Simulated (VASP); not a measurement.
# TaRu (Pm-3m) in VASP: single point with r2SCAN

Aim: the single point of TaRu with r2SCAN.

Program: VASP 6.6.1. These are calculated values, not measurements. Logs are shortened: lines on timing, memory, paths and dates and some standing lists are left out, and cuts for length are marked.

## Step 1: The cell of the first run

Symmetry: Pm-3m, No. 221, cubic system. Conventional cell: a = 3.156 Å, b = 3.156 Å, c = 3.156 Å, α = 90.00°, β = 90.00°, γ = 90.00°. Within 3.6 Å of Ta (site symmetry m-3m) lie 8 Ru at 2.73 Å and 6 Ta at 3.16 Å. Within 3.6 Å of Ru (site symmetry m-3m) lie 8 Ta at 2.73 Å and 6 Ru at 3.16 Å.

## Step 2: Single point, r2SCAN

File POSCAR:

```
TaRu
1.0
    3.1559957506      0.0000000000      0.0000000000
    0.0000000000      3.1559957506      0.0000000000
    0.0000000000      0.0000000000      3.1559957506
Ta Ru
1 1
Direct
    0.5000000000      0.5000000000      0.5000000000
    0.0000000000      0.0000000000      0.0000000000
```

File INCAR.step1:

```
ALGO     = Normal         # electronic algorithm
EDIFF    = 1E-5           # SCF threshold, eV
ENCUT    = 550            # plane-wave cutoff, eV
GGA      = PE             # functional
GGA_COMPAT= False        
ISMEAR   = -1             # smearing method
LASPH    = True           # aspherical terms in the spheres
LCHARG   = False          # write CHGCAR
LREAL    = False          # projectors in reciprocal space
LWAVE    = True           # write WAVECAR
NBANDS   = 20             # bands
NELM     = 120            # most SCF steps
PREC     = Accurate       # precision mode
SIGMA    = 0.05           # smearing width, eV
```

File INCAR.step2:

```
ALGO     = Normal         # electronic algorithm
EDIFF    = 1E-6           # SCF threshold, eV
ENCUT    = 550            # plane-wave cutoff, eV
GGA_COMPAT= False        
ISIF     = 2              # what is computed and relaxed
ISMEAR   = -1             # smearing method
ISTART   = 1            
LASPH    = True           # aspherical terms in the spheres
LCHARG   = True           # write CHGCAR
LELF     = True           # ELF
LMIXTAU  = True         
LREAL    = False          # projectors in reciprocal space
LVHAR    = True         
LWAVE    = False          # write WAVECAR
METAGGA  = R2SCAN         # meta-GGA
NBANDS   = 20             # bands
NELM     = 120            # most SCF steps
PREC     = Accurate       # precision mode
SIGMA    = 0.05           # smearing width, eV
```

File KPOINTS:

```
k-points
0
Gamma
  10 10 10
```

Potentials or basis: VASP PAW PBE potentials, release 64 (Ta_pv, Ru_pv).

The run is started by

```sh
cat potpaw_PBE.64/Ta_pv/POTCAR potpaw_PBE.64/Ru_pv/POTCAR > POTCAR
cp INCAR.step1 INCAR
mpirun -np 1 vasp_std > vasp.out
cp INCAR.step2 INCAR
mpirun -np 1 vasp_std > vasp.out
```

OUTCAR:

```text
EDIFF = 1E-6
   ENCUT = 550
   ISIF = 2
   ISMEAR = -1
   ISTART = 1
   LASPH = True
   LREAL = False
   METAGGA = R2SCAN
   NELM = 120
   PREC = Accurate

 ion  position               nearest neighbor table
   1  0.500  0.500  0.500-   2 2.73   2 2.73   2 2.73   2 2.73   2 2.73   2 2.73   2 2.73   2 2.73

   2  0.000  0.000  0.000-   1 2.73   1 2.73   1 2.73   1 2.73   1 2.73   1 2.73   1 2.73   1 2.73

  LATTYP: Found a simple cubic cell.
 ALAT       =     3.1559957506

  Lattice vectors:

 A1 = (   3.1559957506,   0.0000000000,   0.0000000000)
 A2 = (   0.0000000000,   3.1559957506,   0.0000000000)
 A3 = (   0.0000000000,   0.0000000000,   3.1559957506)

Analysis of symmetry for initial positions (statically):
=====================================================================
 Subroutine PRICEL returns:
 Original cell was already a primitive cell.

 Routine SETGRP: Setting up the symmetry group for a
 simple cubic supercell.

 Subroutine GETGRP returns: Found 48 space group operations
 (whereof 48 operations were pure point group operations)
 out of a pool of 48 trial point group operations.

The static configuration has the point symmetry O_h .

Analysis of symmetry for dynamics (positions and initial velocities):
=====================================================================
 Subroutine PRICEL returns:
 Original cell was already a primitive cell.

 Routine SETGRP: Setting up the symmetry group for a
 simple cubic supercell.

 Subroutine GETGRP returns: Found 48 space group operations
 (whereof 48 operations were pure point group operations)
 out of a pool of 48 trial point group operations.

The dynamic configuration has the point symmetry O_h .

 Subroutine INISYM returns: Found 48 space group operations
 (whereof 48 operations are pure point group operations),
 and found     1 'primitive' translations

----------------------------------------------------------------------------------------

                                     Primitive cell

  volume of cell :      31.4347

  direct lattice vectors                    reciprocal lattice vectors
     3.155995751  0.000000000  0.000000000     0.316857207  0.000000000  0.000000000
     0.000000000  3.155995751  0.000000000     0.000000000  0.316857207  0.000000000
[... 79 lines left out ...]
   ISPIN  =      1    spin polarized calculation?
   LNONCOLLINEAR =      F non collinear calculations
   LSORBIT =      F    spin-orbit coupling
   LASPH  =      T    aspherical Exc in radial PAW
   ENCUT  =  550.0 eV  40.42 Ry    6.36 a.u.   6.03  6.03  6.03*2*pi/ulx,y,z
   NELM   =    120;   NELMIN=  2; NELMDL=  0     # of ELM steps
   EDIFF  = 0.1E-05   stopping-criterion for ELM
   LREAL  =      F    real-space projection
   EDIFFG = 0.1E-04   stopping-criterion for IOM
   NSW    =      0    number of steps for IOM
   IBRION =     -1    ionic relax: 0-MD 1-quasi-New 2-CG
   NFREE  =      0    steps in history (QN), initial steepest desc. (CG)
   ISIF   =      2    stress and relaxation
   ISYM   =      2    0-nonsym 1-usesym 2-fastsym
   POTIM  = 0.5000    time-step for ionic-motion
   TEBEG  =    0.0;   TEEND  =   0.0 temperature during run
   PSTRESS=    0.0 pullay stress
   NELECT =      25.0000    total number of electrons
   NUPDOWN=      -1.0000    fix difference up-down
   EMIN   =  10.00;   EMAX   =-10.00  energy-range for DOS
   EFERMI =   0.00;   METHOD = LEGACY
   ISMEAR =    -1;   SIGMA  =   0.05  broadening in eV -4-tet -1-fermi 0-gaus
   EFERMI_NEDOS =   21; number of points for ismear=-14 and -15
   IALGO  =     38    algorithm
   IMIX   =      4    mixing-type and parameters
     AMIX     =   0.40;   BMIX     =  1.00
     AMIX_MAG =   1.60;   BMIX_MAG =  1.00
  volume/ion in A,a.u.               =      15.72       106.07
  Fermi-wavevector in a.u.,A,eV,Ry     =   1.516765  2.866271 31.301256  2.300577
  Thomas-Fermi vector in A             =   2.626111
   LORBIT       =      0    0 simple, 1 ext, 2 COOP (PROOUT), +10 PAW based schemes
   METAGGA = R2SCAN    functional components
   LHFCALC =     F    Hartree Fock is set to
   AEXX    =    0.0000 exact exchange contribution
   IVDW    =     0    specifies the selected vdW correction
   LEPSILON=     F    determine dielectric tensor
   LRPA    =     F    only Hartree local field effects (RPA)
 non-spin polarized calculation
  energy-cutoff  :      550.00
  volume of cell :       31.43
 maximum number of plane-waves:       938
   NGX = 13   NGY = 13   NGZ = 13

 number of electron      24.9999989 magnetization

 Free energy of the ion-electron system (eV)
  ---------------------------------------------------
  ext. energy  EPLUGINS =         0.00000000
  ---------------------------------------------------
  free energy    TOTEN  =       -74.64280726 eV

  energy without entropy =      -74.61912400  energy(sigma->0) =      -74.63096563

 E-fermi :   9.6735     XC(G=0): -14.5233

 val. band max:        9.6729687095   @ k =   0.5000   0.4000   0.4000
 cond. band min:       9.6840637589   @ k =   0.5000   0.4000   0.1000
 fundamental gap:      0.0110950494
 Fermi energy:         9.6735461611

 k-point     1 :       0.0000    0.0000    0.0000
  band No.  band energies     occupation
      1     -35.0414      2.00000
      2     -35.0414      2.00000
      3     -35.0414      2.00000
      4     -26.6790      2.00000
      5     -26.6790      2.00000
      6     -26.6790      2.00000
[... 541 lines left out ...]
     19      18.0428      0.00000
     20      19.7100      0.00000

 [... further k-points ...]

------------------------ aborting loop because EDIFF is reached ----------------------------------------

  FORCE on cell =-STRESS in cart. coord.  units (eV):
  Direction    XX          YY          ZZ          XY          YZ          ZX
  --------------------------------------------------------------------------------------
  -------------------------------------------------------------------------------------
  Total        0.1858355      0.1858355      0.1858355      0.0000000      0.0000000     -0.0000000
  in kB        9.4717478      9.4717478      9.4717478      0.0000000      0.0000000     -0.0000000
  external PRESSURE =       9.4717478 kB  Pullay stress =       0.0000000 kB

 VOLUME and BASIS-vectors are now :
 -----------------------------------------------------------------------------
  energy-cutoff  :      550.00
  volume of cell :       31.43
      direct lattice vectors                 reciprocal lattice vectors
     3.155995751  0.000000000  0.000000000     0.316857207  0.000000000  0.000000000
     0.000000000  3.155995751  0.000000000     0.000000000  0.316857207  0.000000000
     0.000000000  0.000000000  3.155995751     0.000000000  0.000000000  0.316857207

 POSITION                                       TOTAL-FORCE (eV/Angst)
 -----------------------------------------------------------------------------------
      1.57800      1.57800      1.57800         0.000000      0.000000      0.000000
      0.00000      0.00000      0.00000         0.000000      0.000000      0.000000
 -----------------------------------------------------------------------------------
    total drift:                                0.000000      0.000000     -0.000000

  FREE ENERGIE OF THE ION-ELECTRON SYSTEM (eV)
  ---------------------------------------------------
  free  energy   TOTEN  =       -74.6428072558 eV

  energy  without entropy=      -74.6191239988  energy(sigma->0) =      -74.63096563
```

OUTCAR.step1:

```text
EDIFF = 1E-5
   ENCUT = 550
   GGA = PE
   ISMEAR = -1
   LASPH = True
[... 773 lines left out ...]
      1.57800      1.57800      1.57800         0.000000      0.000000      0.000000
      0.00000      0.00000      0.00000         0.000000      0.000000      0.000000
 -----------------------------------------------------------------------------------
    total drift:                                0.000000      0.000000     -0.000000

  FREE ENERGIE OF THE ION-ELECTRON SYSTEM (eV)
  ---------------------------------------------------
  free  energy   TOTEN  =       -21.5929727539 eV

  energy  without entropy=      -21.5677779109  energy(sigma->0) =      -21.58037533
```

Run time: 62 s. Hardware: 1 thread of Intel Xeon 8481C, shared host; peak memory 0.17 GiB.

What came out:

```yaml
Free_energy: -74.6428 eV
Pressure: 0.9 GPa
Band_gap_on_the_k_mesh: zero (an odd number of electrons rules out a gap without spin polarisation)
```

Caveat: the PAW data sets were made with another functional, which shifts forces and pressure a little; spin-orbit coupling is left out, which moves the levels of the heavy elements.
